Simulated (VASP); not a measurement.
## Dynamics of Ba2H3NO6 at finite temperature

Wanted: temperature, pressure and structure of Ba2H3NO6 along a short trajectory. The start is a cell from a database of measured crystal structures.

Main program and level: VASP 6.6.1; PBE with D3(BJ); plane waves and PAW (Ba_sv, O, N, H).

### Step 1. Set-up

It takes space group P-62m (No. 189, hexagonal). The conventional cell has a = 6.907 Å, b = 6.907 Å, c = 3.803 Å, α = 90.00°, β = 90.00°, γ = 120.00°. Nearest to Ba lie 9 O at 2.78 to 2.98 Å and 6 H at 2.99 Å. Nearest to O lie 1 H at 0.81 Å and 4 Ba at 2.78 Å. O has 1 N at 1.24 Å and 4 H at 2.75 Å and 2 Ba at 2.98 Å nearest. Nearest to N lie 3 O at 1.24 Å. Nearest to H lie 5 O at 0.81 to 2.75 Å and 2 N at 2.97 Å and 4 Ba at 2.99 Å. Farther neighbours and most contacts between anions are not listed.

Coordinates:

```xyz
12
Lattice="6.9069 0.0000 0.0000 -3.4535 5.9816 0.0000 0.0000 0.0000 3.8028" Properties=species:S:1:pos:R:3 pbc="T T T"
Ba    3.4535    1.9939    0.0000
Ba    0.0000    3.9877    0.0000
O    -1.5492    2.6833    1.9014
O     1.9042    3.2982    1.9014
O     3.0984    0.0000    1.9014
O     5.6664    0.0000    0.0000
O    -2.8332    4.9073    0.0000
O     0.6202    1.0743    0.0000
N     0.0000    0.0000    0.0000
H    -1.1431    1.9799    1.9014
H     2.3104    4.0017    1.9014
H     2.2862    0.0000    1.9014
```

### Step 2. Relax the host

First cell and atoms are relaxed at a raised cutoff, so that later runs start from this functional's own cell.

The input, INCAR:

```
SYSTEM = Ba2H3NO6
PREC = Normal
ENCUT = 520
EDIFF = 1E-05
NELM = 120
ISMEAR = 0
SIGMA = 0.1
LREAL = Auto
ALGO = Fast
GGA = PE
IVDW = 12
NBANDS = 44
LORBIT = 11
LWAVE = .FALSE.
LCHARG = .FALSE.
KPAR = 4
LASPH = .TRUE.
IBRION = 2
NSW = 40
ISIF = 3
EDIFFG = -0.03
POTIM = 0.4
```

The input, POSCAR:

```
Ba2H3NO6
1.0
    6.9069000000      0.0000000000      0.0000000000
   -3.4534500000      5.9815508614      0.0000000000
    0.0000000000      0.0000000000      3.8028000000
Ba O N H
2 6 1 3
Direct
    0.6666666667      0.3333333333      0.0000000000
    0.3333333333      0.6666666667      0.0000000000
    0.0000000000      0.4486000000      0.5000000000
    0.5514000000      0.5514000000      0.5000000000
    0.4486000000      0.0000000000      0.5000000000
    0.8204000000      0.0000000000      0.0000000000
    0.0000000000      0.8204000000      0.0000000000
    0.1796000000      0.1796000000      0.0000000000
    0.0000000000      0.0000000000      0.0000000000
    0.0000000000      0.3310000000      0.5000000000
    0.6690000000      0.6690000000      0.5000000000
    0.3310000000      0.0000000000      0.5000000000
```

The input, KPOINTS:

```
Automatic mesh
0
Gamma
3 3 4
0 0 0
```

The projector-augmented-wave data sets are Ba_sv, O, N and H (PBE family, release 64).

On the command line:

```console
$ mpirun -np 4 vasp_std
```

Output:

```text
[banner, memory and clock lines left out]
running    4 mpi-ranks, on    1 nodes
 distrk:  each k-point on    1 cores,    4 groups
 distr:  one band on    1 cores,    1 groups

 POSCAR found type information on POSCAR BaO N H
 POSCAR found :  4 types and      12 ions
 LDA part: xc-table for (Slater+PW92), standard interpolation
 POSCAR, INCAR and KPOINTS ok, starting setup
 FFT: planning ... GRIDC
 FFT: planning ... GRID_SOFT
 FFT: planning ... GRID
 WAVECAR not read
 entering main loop
       N       E                     dE             d eps       ncg     rms          rms(c)
DAV:   1     0.429169896963E+03    0.42917E+03   -0.32701E+04   792   0.135E+03
DAV:   2    -0.454447577098E+02   -0.47461E+03   -0.45369E+03  1012   0.305E+02
DAV:   3    -0.782950872182E+02   -0.32850E+02   -0.32606E+02  1004   0.853E+01
DAV:   4    -0.792398137478E+02   -0.94473E+00   -0.94314E+00  1248   0.121E+01
DAV:   5    -0.792504847188E+02   -0.10671E-01   -0.10669E-01   964   0.128E+00    0.211E+01
RMM:   6    -0.676663327342E+02    0.11584E+02   -0.39457E+01   792   0.244E+01    0.786E+00
RMM:   7    -0.676385849790E+02    0.27748E-01   -0.40641E+00   816   0.787E+00    0.537E+00
RMM:   8    -0.674400658197E+02    0.19852E+00   -0.88723E-01   813   0.487E+00    0.110E+00
RMM:   9    -0.674314873109E+02    0.85785E-02   -0.27113E-01   859   0.180E+00    0.524E-01
RMM:  10    -0.674358808365E+02   -0.43935E-02   -0.56104E-02   873   0.916E-01    0.169E-01
RMM:  11    -0.674372112945E+02   -0.13305E-02   -0.16844E-02   906   0.450E-01    0.892E-02
RMM:  12    -0.674376139997E+02   -0.40271E-03   -0.46721E-03   984   0.199E-01    0.435E-02
RMM:  13    -0.674377739058E+02   -0.15991E-03   -0.15284E-03   958   0.102E-01    0.197E-02
RMM:  14    -0.674378259544E+02   -0.52049E-04   -0.59206E-04   841   0.580E-02    0.878E-03
RMM:  15    -0.674378538423E+02   -0.27888E-04   -0.26584E-04   662   0.333E-02    0.457E-03
RMM:  16    -0.674378654702E+02   -0.11628E-04   -0.10536E-04   636   0.224E-02    0.336E-03
RMM:  17    -0.674378702446E+02   -0.47744E-05   -0.50319E-05   554   0.136E-02
   1 F= -.68810824E+02 E0= -.68810824E+02  d E =-.688108E+02
 curvature:   0.00 expect dE= 0.000E+00 dE for cont linesearch  0.000E+00
 trial: gam= 0.00000 g(F)=  0.515E+02 g(S)=  0.329E+01 ort = 0.000E+00 (trialstep = 0.100E+01)
 search vector abs. value=  0.548E+02
 bond charge predicted
       N       E                     dE             d eps       ncg     rms          rms(c)
DAV:   1    -0.265103308713E+02    0.40928E+02   -0.37674E+03   860   0.251E+02    0.273E+01
RMM:   2    -0.527812349901E+02   -0.26271E+02   -0.39637E+02   874   0.775E+01    0.137E+01
RMM:   3    -0.565829696784E+02   -0.38017E+01   -0.66492E+01   888   0.293E+01    0.133E+01
RMM:   4    -0.559918504086E+02    0.59112E+00   -0.17307E+01   966   0.109E+01    0.988E+00
RMM:   5    -0.630720002389E+02   -0.70801E+01   -0.22243E+01   918   0.133E+01    0.255E+01
RMM:   6    -0.591030528428E+02    0.39689E+01   -0.22514E+00   925   0.475E+00    0.189E+01
RMM:   7    -0.574980505405E+02    0.16050E+01   -0.96593E-01   976   0.233E+00    0.144E+01
RMM:   8    -0.570196219681E+02    0.47843E+00   -0.41614E-01   941   0.182E+00    0.135E+01
RMM:   9    -0.562092518251E+02    0.81037E+00   -0.11049E+01  1075   0.882E+00    0.804E+00
RMM:  10    -0.557398147273E+02    0.46944E+00   -0.54632E-01   872   0.231E+00    0.620E+00
RMM:  11    -0.552399153092E+02    0.49990E+00   -0.92089E-01   920   0.310E+00    0.121E+00
RMM:  12    -0.552835207604E+02   -0.43605E-01   -0.70601E-02   844   0.931E-01    0.183E+00
RMM:  13    -0.552463813408E+02    0.37139E-01   -0.95067E-02   848   0.920E-01    0.808E-01
RMM:  14    -0.552405787989E+02    0.58025E-02   -0.10732E-02   876   0.358E-01    0.615E-01
RMM:  15    -0.552329491596E+02    0.76296E-02   -0.75426E-03   847   0.259E-01    0.356E-01
RMM:  16    -0.552296823390E+02    0.32668E-02   -0.55673E-03   854   0.222E-01    0.167E-01
RMM:  17    -0.552293672056E+02    0.31513E-03   -0.13470E-03   875   0.107E-01    0.107E-01
RMM:  18    -0.552291496755E+02    0.21753E-03   -0.54719E-04   825   0.649E-02    0.585E-02
RMM:  19    -0.552290745754E+02    0.75100E-04   -0.44788E-04   808   0.574E-02    0.258E-02
RMM:  20    -0.552290772878E+02   -0.27125E-05   -0.11625E-04   741   0.297E-02    0.622E-03
RMM:  21    -0.552290837662E+02   -0.64783E-05   -0.38320E-05   572   0.146E-02
   2 F= -.56563604E+02 E0= -.56557729E+02  d E =0.122472E+02
[... from here on, the cycles between the ionic steps are left out ...]
   3 F= -.59527637E+02 E0= -.59527636E+02  d E =0.928319E+01
   4 F= -.62875073E+02 E0= -.62875073E+02  d E =0.593575E+01
   5 F= -.69075937E+02 E0= -.69075937E+02  d E =-.265113E+00
   6 F= -.71534402E+02 E0= -.71534402E+02  d E =-.272358E+01
   7 F= -.71774769E+02 E0= -.71774769E+02  d E =-.296394E+01
   8 F= -.71818850E+02 E0= -.71818850E+02  d E =-.300803E+01
   9 F= -.71821788E+02 E0= -.71821788E+02  d E =-.301096E+01
  10 F= -.71821581E+02 E0= -.71821581E+02  d E =-.301076E+01
  11 F= -.71817646E+02 E0= -.71817646E+02  d E =0.393567E-02
  12 F= -.71833511E+02 E0= -.71833511E+02  d E =-.119294E-01
  13 F= -.71838428E+02 E0= -.71838428E+02  d E =-.491721E-02
  14 F= -.71842511E+02 E0= -.71842511E+02  d E =-.899972E-02
  15 F= -.71843725E+02 E0= -.71843725E+02  d E =-.121402E-02
  16 F= -.71844008E+02 E0= -.71844008E+02  d E =-.149718E-02
  17 F= -.71844934E+02 E0= -.71844934E+02  d E =-.926054E-03
  18 F= -.71847084E+02 E0= -.71847084E+02  d E =-.307646E-02
  19 F= -.71849182E+02 E0= -.71849182E+02  d E =-.517440E-02
  20 F= -.71849512E+02 E0= -.71849512E+02  d E =-.329432E-03
  21 F= -.71850458E+02 E0= -.71850458E+02  d E =-.127597E-02
  22 F= -.71852222E+02 E0= -.71852222E+02  d E =-.304031E-02
  23 F= -.71855331E+02 E0= -.71855331E+02  d E =-.614929E-02
  24 F= -.71858740E+02 E0= -.71858740E+02  d E =-.955740E-02
  25 F= -.71856598E+02 E0= -.71856598E+02  d E =-.741633E-02
  26 F= -.71859550E+02 E0= -.71859550E+02  d E =-.103680E-01
  27 F= -.71859525E+02 E0= -.71859525E+02  d E =-.103433E-01
  28 F= -.71859556E+02 E0= -.71859556E+02  d E =-.103742E-01
  29 F= -.71860018E+02 E0= -.71860018E+02  d E =-.461595E-03
  30 F= -.71860055E+02 E0= -.71860055E+02  d E =-.498544E-03
  31 F= -.71859939E+02 E0= -.71859939E+02  d E =-.382430E-03
  32 F= -.71860047E+02 E0= -.71860047E+02  d E =-.490963E-03
  33 F= -.71860058E+02 E0= -.71860058E+02  d E =-.501430E-03
  34 F= -.71860059E+02 E0= -.71860059E+02  d E =-.502517E-03
 curvature:  -0.79 expect dE=-0.488E-03 dE for cont linesearch -0.485E-07
 trial: gam= 0.07121 g(F)=  0.557E-03 g(S)=  0.650E-04 ort =-0.572E-04 (trialstep = 0.262E+00)
 search vector abs. value=  0.883E-03
 bond charge predicted
       N       E                     dE             d eps       ncg     rms          rms(c)
DAV:   1    -0.705214616332E+02   -0.26050E-03   -0.10453E-02   824   0.498E-01    0.359E-02
RMM:   2    -0.705214740112E+02   -0.12378E-04   -0.29315E-04   744   0.778E-02    0.163E-02
RMM:   3    -0.705214742602E+02   -0.24897E-06   -0.25045E-05   523   0.253E-02
  35 F= -.71860153E+02 E0= -.71860153E+02  d E =-.942142E-04
 trial-energy change:   -0.000094  1 .order   -0.000093   -0.000162   -0.000024
 step:   0.3073(harm=  0.3073)  dis= 0.00074  next Energy=   -71.860154 (dE=-0.950E-04)
 reached required accuracy - stopping structural energy minimisation
```

Elapsed: 2.3 min, on 4 MPI ranks of Intel Xeon 6975P-C (Granite Rapids), shared host; peak memory 0.97 GiB; 8.1 min of CPU time.

Lines that name or quote the potential files are left out of all logs, and their timing lines are given in words.

OUTCAR, selected parts (step 2):

```text
ion  position               nearest neighbor table
   1  0.667  0.333  0.000-   3 2.78   3 2.78   5 2.78   5 2.78   4 2.78   4 2.78   6 2.98   7 2.98
                             8 2.98   2 3.99   2 3.99   2 3.99
   2  0.333  0.667  0.000-   5 2.78   5 2.78   3 2.78   3 2.78   4 2.78   4 2.78   7 2.98   6 2.98
                             8 2.98   1 3.99   1 3.99   1 3.99
   3  0.000  0.449  0.500-  10 0.81   1 2.78   1 2.78   2 2.78   2 2.78
   4  0.551  0.551  0.500-  11 0.81   2 2.78   2 2.78   1 2.78   1 2.78
   5  0.449  0.000  0.500-  12 0.81   2 2.78   2 2.78   1 2.78   1 2.78
   6  0.820  0.000  0.000-   9 1.24   1 2.98   2 2.98
   7  0.000  0.820  0.000-   9 1.24   2 2.98   1 2.98
   8  0.180  0.180  0.000-   9 1.24   1 2.98   2 2.98
   9  0.000  0.000  0.000-   6 1.24   7 1.24   8 1.24
  10  0.000  0.331  0.500-   3 0.81
  11  0.669  0.669  0.500-   4 0.81
  12  0.331  0.000  0.500-   5 0.81

  LATTYP: Found a hexagonal cell.
 ALAT       =     6.9069000000
 C/A-ratio  =     0.5505798549

 Subroutine GETGRP returns: Found 12 space group operations
 (whereof 12 operations were pure point group operations)

The static configuration has the point symmetry D_3h.

 Found      9 irreducible k-points:

   k-points           NKPTS =      9   k-points in BZ     NKDIM =      9   number of bands    NBANDS=     44

   dimension x,y,z NGX =    40 NGY =   40 NGZ =   24
   dimension x,y,z NGXF=    80 NGYF=   80 NGZF=   48

   ENCUT  =  520.0 eV  38.22 Ry    6.18 a.u.  12.84 12.84  7.07*2*pi/ulx,y,z

   NELECT =      64.0000    total number of electrons

 k-points in reciprocal lattice and weights: Automatic mesh
   0.00000000  0.00000000  0.00000000       0.028
   0.33333333  0.00000000  0.00000000       0.167
   0.33333333  0.33333333  0.00000000       0.056
   0.00000000  0.00000000  0.25000000       0.056
   0.33333333  0.00000000  0.25000000       0.333
   0.33333333  0.33333333  0.25000000       0.111
   0.00000000  0.00000000  0.50000000       0.028
   0.33333333  0.00000000  0.50000000       0.167
   0.33333333  0.33333333  0.50000000       0.056

 Edisp (eV)   -1.33886

 average (electrostatic) potential at core
       1 -36.7279       2 -36.7279       3 -72.8094       4 -72.8094       5 -72.8094
       6 -75.5031       7 -75.5031       8 -75.5031       9 -74.2885      10 -37.5674
      11 -37.5673      12 -37.5674

 E-fermi :   0.5796

 k-point     1 :       0.0000    0.0000    0.0000
  band No.  band energies     occupation
    ...
     28      -0.7350      2.00000
     29      -0.6555      2.00000
     30      -0.0987      2.00000
     31      -0.0987      2.00000
     32       0.0288      2.00000
     33       3.2195      0.00000
     34       4.5855      0.00000
     35       5.0381      0.00000
     36       6.7932      0.00000
     37       6.7932      0.00000
    ...

 k-point     2 :       0.3333    0.0000    0.0000
  band No.  band energies     occupation
    ...
     28      -0.6930      2.00000
     29      -0.5693      2.00000
     30      -0.4306      2.00000
     31      -0.1189      2.00000
     32      -0.0700      2.00000
     33       3.1707      0.00000
     34       5.2345      0.00000
     35       5.4981      0.00000
     36       6.3403      0.00000
     37       6.4375      0.00000
    ...

 k-point     3 :       0.3333    0.3333    0.0000
  band No.  band energies     occupation
    ...
     28      -0.7393      2.00000
     29      -0.6950      2.00000
     30      -0.3194      2.00000
     31      -0.3194      2.00000
     32      -0.0493      2.00000
     33       3.1484      0.00000
     34       5.5773      0.00000
     35       5.9198      0.00000
     36       5.9198      0.00000
     37       6.2162      0.00000
    ...

 Edisp (eV)   -1.33868

  Total      -0.02071    -0.02071     0.06794     0.00000     0.00000     0.00000
  in kB      -0.20576    -0.20576     0.67492     0.00000     0.00000     0.00000
  external pressure =        0.09 kB  Pullay stress =        0.00 kB

  energy-cutoff  :      520.00
  volume of cell :      161.29
      direct lattice vectors                 reciprocal lattice vectors
     6.986129979  0.000000000  0.000000000     0.143140766  0.082642360  0.000000000
    -3.493064989  6.050166036  0.000000000     0.000000000  0.165284720  0.000000000
     0.000000000 -0.000000000  3.815876484     0.000000000 -0.000000000  0.262062990

 POSITION                                       TOTAL-FORCE (eV/Angst)
 -----------------------------------------------------------------------------------
      3.49306      2.01672      0.00000         0.000000      0.000000     -0.000000
     -0.00000      4.03344      0.00000         0.000000      0.000000     -0.000000
     -1.56263      2.70655      1.90794        -0.003092      0.005355     -0.000000
      1.93044      3.34361      1.90794        -0.003092     -0.005355     -0.000000
      3.12526      0.00000      1.90794         0.006184      0.000000     -0.000000
      5.71806      0.00000      0.00000        -0.012048      0.000000     -0.000000
     -2.85903      4.95199      0.00000         0.006024     -0.010434     -0.000000
      0.63403      1.09818      0.00000         0.006024      0.010434      0.000000
      0.00000      0.00000      0.00000         0.000000      0.000000     -0.000000
      5.91134      1.86159      1.90794         0.001549     -0.002684     -0.000000
      2.41828      4.18858      1.90794         0.001549      0.002684      0.000000
      2.14958      0.00000      1.90794        -0.003099      0.000000      0.000000
 -----------------------------------------------------------------------------------
    total drift:                                0.000113      0.000196      0.000009

  FREE ENERGIE OF THE ION-ELECTRON SYSTEM (eV)
  ---------------------------------------------------
  free  energy   TOTEN  =       -71.8601530502 eV

  energy  without entropy=      -71.8601530502  energy(sigma->0) =      -71.86015305

 reached required accuracy - stopping structural energy minimisation

 total charge
# of ion       s       p       d       tot
------------------------------------------
    1        2.003   5.639   0.254   7.896
    2        2.003   5.639   0.254   7.896
    3        1.560   3.527   0.000   5.087
    4        1.560   3.527   0.000   5.087
    5        1.560   3.527   0.000   5.087
    6        1.587   3.489   0.000   5.076
    7        1.587   3.489   0.000   5.076
    8        1.587   3.489   0.000   5.076
    9        1.212   2.595   0.000   3.807
   10        0.629   0.122   0.000   0.750
   11        0.629   0.122   0.000   0.750
   12        0.629   0.122   0.000   0.750
--------------------------------------------------
tot         16.547  35.285   0.509  52.341

[... 3 further parts left out ...]
```

The gap is read on the k-mesh alone, so it is an upper bound where the band edges lie off the mesh. Harder data sets than Ba_sv exist (the GW ones), and pressures, volumes and forces can shift noticeably with them. The run keeps the 12 symmetry operations of its start, so it cannot find a distortion of lower symmetry.

Step by step (22 of 35):

```
step  energy less that of the first step (eV)  largest force (eV/Å)  pressure (GPa)  volume (Å³)
   1                                   0.0000               14.9429           15.74       157.11
   3                                   9.2832                4.5095          -13.92       176.44
   4                                   5.9358                4.7123          -12.63       171.82
   6                                  -2.7236                2.6994           -2.02       160.72
   7                                  -2.9639                1.2586            3.09       158.91
   9                                  -3.0110                0.5353            1.48       159.40
  11                                  -3.0068                0.9251           -0.63       161.29
  12                                  -3.0227                0.1524            0.54       160.24
  14                                  -3.0317                0.2348           -0.28       162.74
  16                                  -3.0332                0.1047           -0.15       162.99
  17                                  -3.0341                0.1096           -0.16       162.97
  19                                  -3.0384                0.3012           -0.50       162.78
  20                                  -3.0387                0.2935           -0.54       162.76
  22                                  -3.0414                0.2322           -0.41       162.58
  24                                  -3.0479                0.0673           -0.19       161.83
  25                                  -3.0458                0.2500            0.12       160.84
  27                                  -3.0487                0.1212           -0.06       161.45
  29                                  -3.0492                0.0668            0.03       161.33
  30                                  -3.0492                0.0682            0.05       161.27
  32                                  -3.0492                0.0706            0.07       161.24
  33                                  -3.0492                0.0693            0.10       161.26
  35                                  -3.0493                0.0120            0.01       161.29
```

```
conventional cell, symmetrised  before  after  change
                         a (Å)   6.907  6.986  +1.1 %
                         b (Å)   6.907  6.986  +1.1 %
                         c (Å)   3.803  3.816  +0.3 %
              volume (Å³/atom)   13.09  13.44  +2.7 %
```

The atoms that moved most (Å, as changes of fractional coordinates times the final cell):

```
atom      dx      dy     dz  length
 H10   0.081  -0.141  0.000   0.163
 H11   0.081   0.141  0.000   0.163
 H12  -0.163   0.000  0.000   0.163
  O7   0.007  -0.012  0.000   0.013
  O8   0.007   0.012  0.000   0.013
  O6  -0.013   0.000  0.000   0.013
  O3   0.004  -0.008  0.000   0.009
  O4   0.004   0.008  0.000   0.009
```

The relaxed structure:

```xyz
12
Lattice="6.9861 0.0000 0.0000 -3.4931 6.0502 0.0000 0.0000 0.0000 3.8159" Properties=species:S:1:pos:R:3 pbc="T T T"
Ba    3.4931    2.0167    0.0000
Ba    0.0000    4.0334    0.0000
O    -1.5626    2.7066    1.9079
O     1.9304    3.3436    1.9079
O     3.1253    0.0000    1.9079
O     5.7181    0.0000    0.0000
O    -2.8590    4.9520    0.0000
O     0.6340    1.0982    0.0000
N     0.0000    0.0000    0.0000
H    -1.0748    1.8616    1.9079
H     2.4183    4.1886    1.9079
H     2.1496    0.0000    1.9079
```

A gap read on the k-mesh alone can miss the band edges.

Numbers from this step:

* electronic cycles: 221
* electrons: 64
* free energy (TOTEN): -71.8602 eV
* Fermi energy: 0.5796 eV
* metallic: no
* gap on the k-mesh: 2.713 eV
* least direct gap on the k-mesh: 2.713 eV

The run ended after 35 ionic steps, 3.049 eV below its first step, once forces and stress met EDIFFG = -0.03.

(Continued in part 2 of 3.)

[Lines on the potential files, build, host, timing and source positions are cut from VASP's logs without a mark.]

[Logs are printed without paths, hosts, clocks, repeated set-up lines and the standing remarks that a program may print on its own settings, such as how far it seeks lower states.]

[Hosts, paths, dates, database ids (printed as entryN), source tags and the programs' standing remarks are cut or masked in the printed files.]

[Runs that stopped without an error message from VASP are left out.]
